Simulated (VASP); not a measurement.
Sr3Hg: single point with PBEsol

Crystal: Sr3Hg.

```
Sr Hg
1.0
     5.55856    0.00000    0.00000
     0.00000    5.55856    0.00000
     0.00000    0.00000    5.55856
Sr Hg
3 1
Direct
  0.50000 0.50000 0.00000
  0.50000 0.00000 0.50000
  0.00000 0.50000 0.50000
  0.00000 0.00000 0.00000
```

```yaml
Program: VASP 6.6.1
Task: single point
Functional: PBEsol
Potentials_or_basis: VASP PAW PBE potentials, release 64 (Sr_sv, Hg)
Cutoff: 520 eV
k_mesh: 4 × 4 × 4
Occupations: methfessel-paxton, width 0.1 eV
Spin: no spin polarisation
```

The pressure is -1.6 GPa and the band gap on the k mesh is zero (band 21 reaches 2.33 eV, above the bottom of band 22 at 1.75 eV).

Levels at points of the mesh, in eV from the Fermi level:
```
           k point  band 17  band 18  band 19  band 20  band 21  band 22  band 23  band 24  band 25  band 26
(0.00, 0.00, 0.00)    -6.69    -5.31    -1.84     0.28     0.28     0.82     0.82     0.82     0.99     0.99
(0.50, 0.00, 0.00)    -6.65    -4.62    -2.60    -0.28     0.24     0.24     1.08     1.25     1.33     1.62
(0.50, 0.50, 0.00)    -6.63    -4.31    -1.54    -1.54    -0.82     0.21     1.01     1.25     1.25     1.98
(0.50, 0.50, 0.50)    -6.63    -4.34    -0.57    -0.57    -0.57    -0.13    -0.13    -0.13     0.58     2.41
```

Wall time 46 s on 1 thread of Intel(R) Xeon(R) Platinum 8375C CPU @ 2.90GHz (Ice Lake), with other jobs on the host, peak memory 0.27 GiB.

Caveat: the PAW data sets were made with another functional, which shifts forces and pressure a little; spin-orbit coupling is left out, which moves the levels of the heavy elements.
